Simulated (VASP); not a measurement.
# Native point defects of ZrB2, part 5 of 8

Wanted: a map of the native defects of ZrB2, all in one supercell and at one level. The start is a cell from a database of measured crystal structures.

VASP 6.6.1, plane waves and PAW; the level of theory is named at each step.

So far. Step 5 (Reference Zr): The run ended after 9 ionic steps, 0.001 eV below its first step, once forces and stress met EDIFFG = -0.02. Step 5 (Reference Zr): Energy at zero smearing: -17.03413 eV.

### 6. Relaxing the defect, 53 atoms, defect Zr vacancy

This step: PBE; plane waves and PAW (Zr_sv, B) (VASP 6.6.1).

System of this step: Zr17B36. The cell holds 53 atoms: 17 Zr and 36 B. Cell: a = 9.524 Å, b = 9.524 Å, c = 7.077 Å, α = 90.0°, β = 90.0°, γ = 120.0°. It derives from ZrB2. Nearest the centre at fractional (0.000, 0.000, 0.000): B19 at 2.55 Å, B18 at 2.55 Å, B52 at 2.55 Å, B53 at 2.55 Å, B37 at 2.55 Å, B36 at 2.55 Å, B34 at 2.55 Å, B35 at 2.55 Å.

The host is treated as a metal, since its gap is under 0.3 eV or closed. The run keeps 24 symmetry operations, which cuts the number of k-points but bars distortions that break them. The atoms relax at the host's fixed cell.

The input, INCAR:

```
SYSTEM = Zr17B36
PREC = Normal
ENCUT = 320
EDIFF = 1E-05
NELM = 120
ISMEAR = 1
SIGMA = 0.2
LREAL = Auto
ALGO = Fast
GGA = PE
NBANDS = 200
LASPH = .TRUE.
LORBIT = 11
LWAVE = .FALSE.
LCHARG = .TRUE.
KPAR = 4
NCORE = 2
IBRION = 2
NSW = 50
ISIF = 2
EDIFFG = -0.03
POTIM = 0.4
MAXMIX = 40
ISYM = 2
```

The input, POSCAR:

```
Zr17B36
1.0
    9.5242072161      0.0000000000      0.0000000000
   -4.7621036082      8.2482054000      0.0000000000
    0.0000000000      0.0000000000      7.0767205454
Zr B
17 36
Direct
    0.0000000000      0.0000000000      0.5000000000
    0.0000000000      0.3333333300      0.0000000000
    0.0000000000      0.3333333300      0.5000000000
    0.0000000000      0.6666666700      0.0000000000
    0.0000000000      0.6666666700      0.5000000000
    0.3333333300      0.0000000000      0.0000000000
    0.3333333300      0.0000000000      0.5000000000
    0.3333333300      0.3333333300      0.0000000000
    0.3333333300      0.3333333300      0.5000000000
    0.3333333300      0.6666666700      0.0000000000
    0.3333333300      0.6666666700      0.5000000000
    0.6666666700      0.0000000000      0.0000000000
    0.6666666700      0.0000000000      0.5000000000
    0.6666666700      0.3333333300      0.0000000000
    0.6666666700      0.3333333300      0.5000000000
    0.6666666700      0.6666666700      0.0000000000
    0.6666666700      0.6666666700      0.5000000000
    0.2222222200      0.1111111100      0.2500000000
    0.2222222200      0.1111111100      0.7500000000
    0.2222222200      0.4444444400      0.2500000000
    0.2222222200      0.4444444400      0.7500000000
    0.2222222200      0.7777777800      0.2500000000
    0.2222222200      0.7777777800      0.7500000000
    0.5555555600      0.1111111100      0.2500000000
    0.5555555600      0.1111111100      0.7500000000
    0.5555555600      0.4444444400      0.2500000000
    0.5555555600      0.4444444400      0.7500000000
    0.5555555600      0.7777777800      0.2500000000
    0.5555555600      0.7777777800      0.7500000000
    0.8888888900      0.1111111100      0.2500000000
    0.8888888900      0.1111111100      0.7500000000
    0.8888888900      0.4444444400      0.2500000000
    0.8888888900      0.4444444400      0.7500000000
    0.8888888900      0.7777777800      0.2500000000
    0.8888888900      0.7777777800      0.7500000000
    0.1111111100      0.2222222200      0.2500000000
    0.1111111100      0.2222222200      0.7500000000
    0.1111111100      0.5555555600      0.2500000000
    0.1111111100      0.5555555600      0.7500000000
    0.1111111100      0.8888888900      0.2500000000
    0.1111111100      0.8888888900      0.7500000000
    0.4444444400      0.2222222200      0.2500000000
    0.4444444400      0.2222222200      0.7500000000
    0.4444444400      0.5555555600      0.2500000000
    0.4444444400      0.5555555600      0.7500000000
    0.4444444400      0.8888888900      0.2500000000
    0.4444444400      0.8888888900      0.7500000000
    0.7777777800      0.2222222200      0.2500000000
    0.7777777800      0.2222222200      0.7500000000
    0.7777777800      0.5555555600      0.2500000000
    0.7777777800      0.5555555600      0.7500000000
    0.7777777800      0.8888888900      0.2500000000
    0.7777777800      0.8888888900      0.7500000000
```

The input, KPOINTS:

```
Automatic mesh
0
Gamma
3 3 3
0 0 0
```

The projector-augmented-wave data sets are Zr_sv and B (PBE family, release 64).

On the command line:

```sh
$ mpirun -np 8 vasp_std
```

Log:

```text
[banner, memory and clock lines left out]
running    8 mpi-ranks, on    1 nodes
 distrk:  each k-point on    2 cores,    4 groups
 distr:  one band on    2 cores,    1 groups

 POSCAR found type information on POSCAR ZrB
 POSCAR found :  2 types and      53 ions
 LDA part: xc-table for (Slater+PW92), standard interpolation
 POSCAR, INCAR and KPOINTS ok, starting setup
 FFT: planning ... GRIDC
 FFT: planning ... GRID_SOFT
 FFT: planning ... GRID
 WAVECAR not read
 entering main loop
       N       E                     dE             d eps       ncg     rms          rms(c)
DAV:   1     0.191009157367E+04    0.19101E+04   -0.12056E+05  2496   0.108E+03
DAV:   2    -0.280190910034E+03   -0.21903E+04   -0.21066E+04  2800   0.350E+02
DAV:   3    -0.464165983771E+03   -0.18398E+03   -0.18208E+03  3528   0.826E+01
DAV:   4    -0.481312534798E+03   -0.17147E+02   -0.17119E+02  3704   0.206E+01
DAV:   5    -0.482601758448E+03   -0.12892E+01   -0.12891E+01  3432   0.430E+00    0.862E+01
RMM:   6    -0.433636407631E+03    0.48965E+02   -0.12576E+02  2583   0.177E+01    0.395E+01
RMM:   7    -0.437022161968E+03   -0.33858E+01   -0.10230E+02  2787   0.129E+01    0.762E+00
RMM:   8    -0.436384532307E+03    0.63763E+00   -0.31669E+01  2508   0.104E+01    0.114E+01
RMM:   9    -0.434966608387E+03    0.14179E+01   -0.37320E+00  2812   0.394E+00    0.222E+00
RMM:  10    -0.435035161691E+03   -0.68553E-01   -0.21790E+00  3221   0.181E+00    0.141E+00
RMM:  11    -0.435172452104E+03   -0.13729E+00   -0.10177E+00  3320   0.128E+00    0.337E+00
RMM:  12    -0.435111988620E+03    0.60463E-01   -0.26430E-01  3041   0.104E+00    0.126E+00
RMM:  13    -0.435118866700E+03   -0.68781E-02   -0.11757E-01  3631   0.480E-01    0.116E+00
WARNING in EDDRMM: call to ZHEGV failed, returncode =   8  4    111
RMM:  14    -0.435121912915E+03   -0.30462E-02   -0.33770E-02  4015   0.233E-01    0.119E+00
RMM:  15    -0.435112856905E+03    0.90560E-02   -0.22267E-02  3400   0.227E-01    0.919E-01
RMM:  16    -0.435111744969E+03    0.11119E-02   -0.97846E-03  3664   0.137E-01    0.111E+00
RMM:  17    -0.435111729688E+03    0.15281E-04   -0.52386E-03  3538   0.139E-01    0.160E+00
RMM:  18    -0.435113326193E+03   -0.15965E-02   -0.43658E-03  3461   0.167E-01    0.235E+00
RMM:  19    -0.435108734608E+03    0.45916E-02   -0.93046E-03  3345   0.329E-01    0.782E-01
RMM:  20    -0.435108268054E+03    0.46655E-03   -0.72969E-03  3461   0.245E-01    0.241E-01
RMM:  21    -0.435108401240E+03   -0.13319E-03   -0.15692E-03  3508   0.620E-02    0.222E-01
RMM:  22    -0.435108357323E+03    0.43917E-04   -0.41565E-04  3114   0.306E-02    0.140E-01
RMM:  23    -0.435108310592E+03    0.46730E-04   -0.28752E-04  3045   0.395E-02    0.281E-02
RMM:  24    -0.435108335222E+03   -0.24629E-04   -0.15721E-04  2350   0.162E-02    0.261E-02
RMM:  25    -0.435108343424E+03   -0.82024E-05   -0.11594E-04  2175   0.118E-02    0.214E-02
WARNING in EDDRMM: call to ZHEGV failed, returncode =   6  3     35
RMM:  26    -0.435108344255E+03   -0.83039E-06   -0.82332E-05  1892   0.109E-02
   1 F= -.43510834E+03 E0= -.43509276E+03  d E =-.435108E+03
 curvature:   0.00 expect dE= 0.000E+00 dE for cont linesearch  0.000E+00
 trial: gam= 0.00000 g(F)=  0.132E+00 g(S)=  0.000E+00 ort = 0.000E+00 (trialstep = 0.100E+01)
 search vector abs. value=  0.132E+00
 bond charge predicted
       N       E                     dE             d eps       ncg     rms          rms(c)
DAV:   1    -0.435147405374E+03   -0.39062E-01   -0.18295E+01  2760   0.114E+01    0.714E-01
RMM:   2    -0.435203482139E+03   -0.56077E-01   -0.57943E-01  2668   0.189E+00    0.271E+00
RMM:   3    -0.435197528871E+03    0.59533E-02   -0.76475E-02  3013   0.705E-01    0.451E-01
RMM:   4    -0.435199559806E+03   -0.20309E-02   -0.36691E-02  3099   0.540E-01    0.160E+00
RMM:   5    -0.435199857095E+03   -0.29729E-03   -0.14558E-02  3328   0.207E-01    0.773E-01
RMM:   6    -0.435200044203E+03   -0.18711E-03   -0.43600E-03  3499   0.110E-01    0.959E-01
RMM:   7    -0.435198646500E+03    0.13977E-02   -0.38022E-03  3124   0.180E-01    0.205E-01
RMM:   8    -0.435198826513E+03   -0.18001E-03   -0.12310E-03  3580   0.663E-02    0.203E-01
RMM:   9    -0.435198762151E+03    0.64362E-04   -0.61323E-04  3558   0.523E-02    0.653E-02
RMM:  10    -0.435198746306E+03    0.15845E-04   -0.36465E-04  3507   0.297E-02    0.277E-02
RMM:  11    -0.435198749207E+03   -0.29011E-05   -0.17351E-04  3161   0.195E-02    0.115E-02
RMM:  12    -0.435198752262E+03   -0.30554E-05   -0.81425E-05  2522   0.141E-02
   2 F= -.43519875E+03 E0= -.43518402E+03  d E =-.904080E-01
[...]
WARNING in EDDRMM: call to ZHEGV failed, returncode =   8  4     34
[...]
3 F= -.43521245E+03 E0= -.43519840E+03  d E =-.104107E+00
 curvature:  -0.79 expect dE=-0.576E-02 dE for cont linesearch -0.200E-07
 trial: gam= 0.05509 g(F)=  0.732E-02 g(S)=  0.000E+00 ort = 0.578E-04 (trialstep = 0.111E+01)
 search vector abs. value=  0.773E-02
 bond charge predicted
       N       E                     dE             d eps       ncg     rms          rms(c)
DAV:   1    -0.435218244935E+03   -0.57991E-02   -0.40721E-01  2904   0.151E+00    0.255E-01
RMM:   2    -0.435219196353E+03   -0.95142E-03   -0.16056E-02  2547   0.362E-01    0.154E+00
RMM:   3    -0.435219962776E+03   -0.76642E-03   -0.20684E-02  2605   0.516E-01    0.129E+00
RMM:   4    -0.435217544036E+03    0.24187E-02   -0.47479E-03  2561   0.208E-01    0.710E-02
RMM:   5    -0.435217585912E+03   -0.41876E-04   -0.86553E-04  2935   0.735E-02    0.406E-02
RMM:   6    -0.435217572820E+03    0.13093E-04   -0.37256E-04  3170   0.423E-02    0.792E-02
RMM:   7    -0.435217590875E+03   -0.18055E-04   -0.78938E-05  2289   0.179E-02    0.181E-02
RMM:   8    -0.435217593193E+03   -0.23179E-05   -0.20896E-05  1852   0.838E-03
   4 F= -.43521759E+03 E0= -.43520315E+03  d E =-.514149E-02
 trial-energy change:   -0.005141  1 .order   -0.005117   -0.008138   -0.002096
 step:   1.4962(harm=  1.4962)  dis= 0.00568  next Energy=  -435.217932 (dE=-0.548E-02)
 reached required accuracy - stopping structural energy minimisation
```

The job ended after 94 s (8 MPI ranks of Intel Xeon 6975P-C (Granite Rapids), shared host; peak memory 2.1 GiB; 12 min of CPU time).

OUTCAR, selected parts (step 6):

```text
   NELECT =     312.0000    total number of electrons

 E-fermi :   9.3740

 k-point     1 :       0.0000    0.0000    0.0000
  band No.  band energies     occupation
    ...
    153       8.7747      2.00019
    154       8.7747      2.00019
    155       8.8167      2.00059
    156       9.1130      2.06915
    157       9.1132      2.06919
    158      10.5010     -0.00000
    159      10.5011     -0.00000
    160      10.9289     -0.00000
    161      10.9289     -0.00000
    162      11.5792     -0.00000
    ...

  Total      -12.3692379    -12.3692379     -3.7939346      0.0000000      0.0000000      0.0000000
  in kB      -35.6478363    -35.6478363    -10.9340252      0.0000000      0.0000000      0.0000000
  external PRESSURE =     -27.4098993 kB  Pullay stress =       0.0000000 kB

 POSITION                                       TOTAL-FORCE (eV/Angst)
 -----------------------------------------------------------------------------------
      0.00000      0.00000      3.53836         0.000000      0.000000      0.000000
     -1.56879      2.71722      0.00000        -0.013814      0.023926      0.000000
     -1.58429      2.74407      3.53836         0.001201     -0.002080      0.000000
      6.33089      5.53099      0.00000         0.013814     -0.023926      0.000000
     -3.17782      5.50414      3.53836        -0.001201      0.002080      0.000000
      3.13757      0.00000      0.00000         0.027627      0.000000      0.000000
      3.16857      0.00000      3.53836        -0.002402      0.000000      0.000000
      1.56879      2.71722      0.00000         0.013814      0.023926      0.000000
      1.58429      2.74407      3.53836        -0.001201     -0.002080      0.000000
     -0.00000      5.49880      0.00000         0.000000      0.000000      0.000000
     -0.00000      5.49880      3.53836         0.000000      0.000000      0.000000
      6.38663      0.00000      0.00000        -0.027627      0.000000      0.000000
      6.35563      0.00000      3.53836         0.002402      0.000000      0.000000
      4.76210      2.74940      0.00000         0.000000      0.000000      0.000000
      4.76210      2.74940      3.53836         0.000000      0.000000      0.000000
      3.19332      5.53099      0.00000        -0.013814     -0.023926      0.000000
      3.17782      5.50414      3.53836         0.001201      0.002080      0.000000
      1.57115      0.90711      1.76633        -0.022449     -0.012961     -0.003797
      1.57115      0.90711      5.31039        -0.022449     -0.012961      0.003797
     -0.00000      3.65848      1.77200         0.000000     -0.020089      0.001329
     -0.00000      3.65848      5.30472         0.000000     -0.020089     -0.001329
     -1.59376      6.41896      1.77200        -0.017398      0.010045      0.001329
     -1.59376      6.41896      5.30472        -0.017398      0.010045     -0.001329
      4.76210      0.91425      1.76805         0.000000     -0.001832     -0.016476
[...]
-----------------------------------------------------------------------------------
    total drift:                                0.000000      0.000000      0.000000

  FREE ENERGIE OF THE ION-ELECTRON SYSTEM (eV)
  ---------------------------------------------------
  free  energy   TOTEN  =      -435.2175931927 eV

  energy  without entropy=     -435.1742560679  energy(sigma->0) =     -435.20314748

[... 8 parts as in an earlier step ...]

[... 10 further parts left out ...]
```

Step by step:

```csv
step,energy less that of the first step (eV),largest force (eV/Å)
1,0.0000,0.6389
2,-0.0904,0.1958
3,-0.1041,0.0851
4,-0.1092,0.0276
```

The atoms that moved most (Å):

```csv
atom,dx,dy,dz,length
Zr6,-0.037,0.000,0.000,0.037
Zr12,0.037,0.000,0.000,0.037
Zr8,-0.019,-0.032,0.000,0.037
Zr2,0.019,-0.032,0.000,0.037
Zr16,0.019,0.032,0.000,0.037
Zr4,-0.019,0.032,0.000,0.037
B52,0.016,0.009,-0.003,0.019
B53,0.016,0.009,0.003,0.019
```

This step gave:

| Item | Value |
| --- | --- |
| electronic cycles | 55 |
| electrons | 312 |
| free energy (TOTEN) | -435.2176 eV |
| energy at zero smearing | -435.2031 eV |
| Fermi energy | 9.374 eV |

Valence density in the ab plane at fractional z = 0.000, through the centre, with atoms of Zr within 0.45 Å of it. It is the smooth field of the valence electrons, not physical close to the nuclei.

Values in e/Å³, 13 rows by 16 columns, each cell a mean:
```
0.0 0.1 0.1 0.6 3.2 3.6 1.0 0.2 0.3 1.8 4.0 2.2 0.3 0.1 0.0 0.0
0.1 0.1 0.2 0.3 0.6 0.4 0.2 0.2 0.2 0.5 0.6 0.3 0.1 0.1 0.1 0.1
0.5 0.5 0.2 0.2 0.2 0.4 0.5 0.3 0.2 0.2 0.3 0.6 0.4 0.1 0.1 0.2
4.0 2.0 0.3 0.2 1.0 3.4 2.9 0.6 0.2 0.5 2.7 3.8 1.2 0.2 0.3 2.0
4.0 1.0 0.2 0.5 3.2 4.8 2.0 0.3 0.3 1.8 4.7 3.2 0.5 0.2 1.0 4.2
0.6 0.2 0.2 0.4 1.3 1.0 0.3 0.2 0.2 0.9 1.2 0.4 0.2 0.2 0.7 1.3
0.2 0.3 0.2 0.2 0.2 0.2 0.3 0.2 0.2 0.2 0.2 0.3 0.2 0.2 0.2 0.2
2.1 1.4 0.3 0.2 0.5 1.9 1.8 0.4 0.2 0.3 1.4 2.4 0.9 0.2 0.2 0.8
5.0 1.7 0.2 0.4 2.8 5.2 2.7 0.4 0.2 1.5 4.8 4.1 0.8 0.2 0.7 3.8
1.8 0.3 0.2 0.6 2.5 2.3 0.6 0.2 0.3 1.6 2.6 1.0 0.2 0.2 1.0 2.8
0.1 0.1 0.1 0.2 0.3 0.2 0.2 0.2 0.2 0.3 0.3 0.2 0.2 0.2 0.3 0.3
0.0 0.0 0.1 0.1 0.3 0.9 1.1 0.4 0.2 0.2 0.6 1.2 0.7 0.2 0.1 0.1
0.0 0.0 0.1 0.2 2.0 4.7 3.0 0.4 0.2 0.8 3.8 4.4 1.2 0.1 0.1 0.0
```
Columns run along a (9.5 Å), rows up along b (9.5 Å). Atoms in or near the plane, at fractional coordinates: Zr at (0.00, 0.33), Zr at (0.00, 0.67), Zr at (0.33, 0.00), Zr at (0.33, 0.33), Zr at (0.33, 0.67), Zr at (0.67, 0.00), Zr at (0.67, 0.33), Zr at (0.67, 0.67).

The run ended after 4 ionic steps, 0.109 eV below its first step, once the forces on the free atoms met EDIFFG = -0.03.

The 12 first neighbours (B) lie 2.55 Å from the site in the perfect crystal and 2.53 Å on average after the relaxation (-0.6 %).

### 7. Energies of this defect, 53 atoms, defect vacancy, element Zr

This step: point defect, PBE; plane waves and PAW (VASP 6.6.1).

Derived from the runs above.

Numbers from this step:

```
formation energy of the neutral defect : 5.554 eV
host formation enthalpy                : -1.016 eV/atom
```

Formation energy:

```csv
formation energy (eV),largest move (Å)
5.554,0.03716
```

The formation energy is the energy of the relaxed defect cell less that of the perfect cell, with each removed atom booked to its reference and each added atom taken from it.

References, in eV an atom: B -6.698 (crystal R-3m) and Zr -8.517 (crystal P6_3/mmc). They were run at the supercell's cutoff and functional, without U, and count each element from its own phase.

(Part 5 of 8 ends here.)

[Lines on the potential files, build, host, timing and source positions are cut from VASP's logs without a mark.]

[Logs are printed without paths, hosts, clocks, repeated set-up lines and the standing remarks that a program may print on its own settings, such as how far it seeks lower states.]

[Hosts, paths, dates, database ids (printed as entryN), source tags and the programs' standing remarks are cut or masked in the printed files.]

[Runs that stopped without an error message from VASP are left out.]

[In band tables of VASP the shares of atoms and orbitals are scaled to a sum of 1 inside the atoms' spheres.]
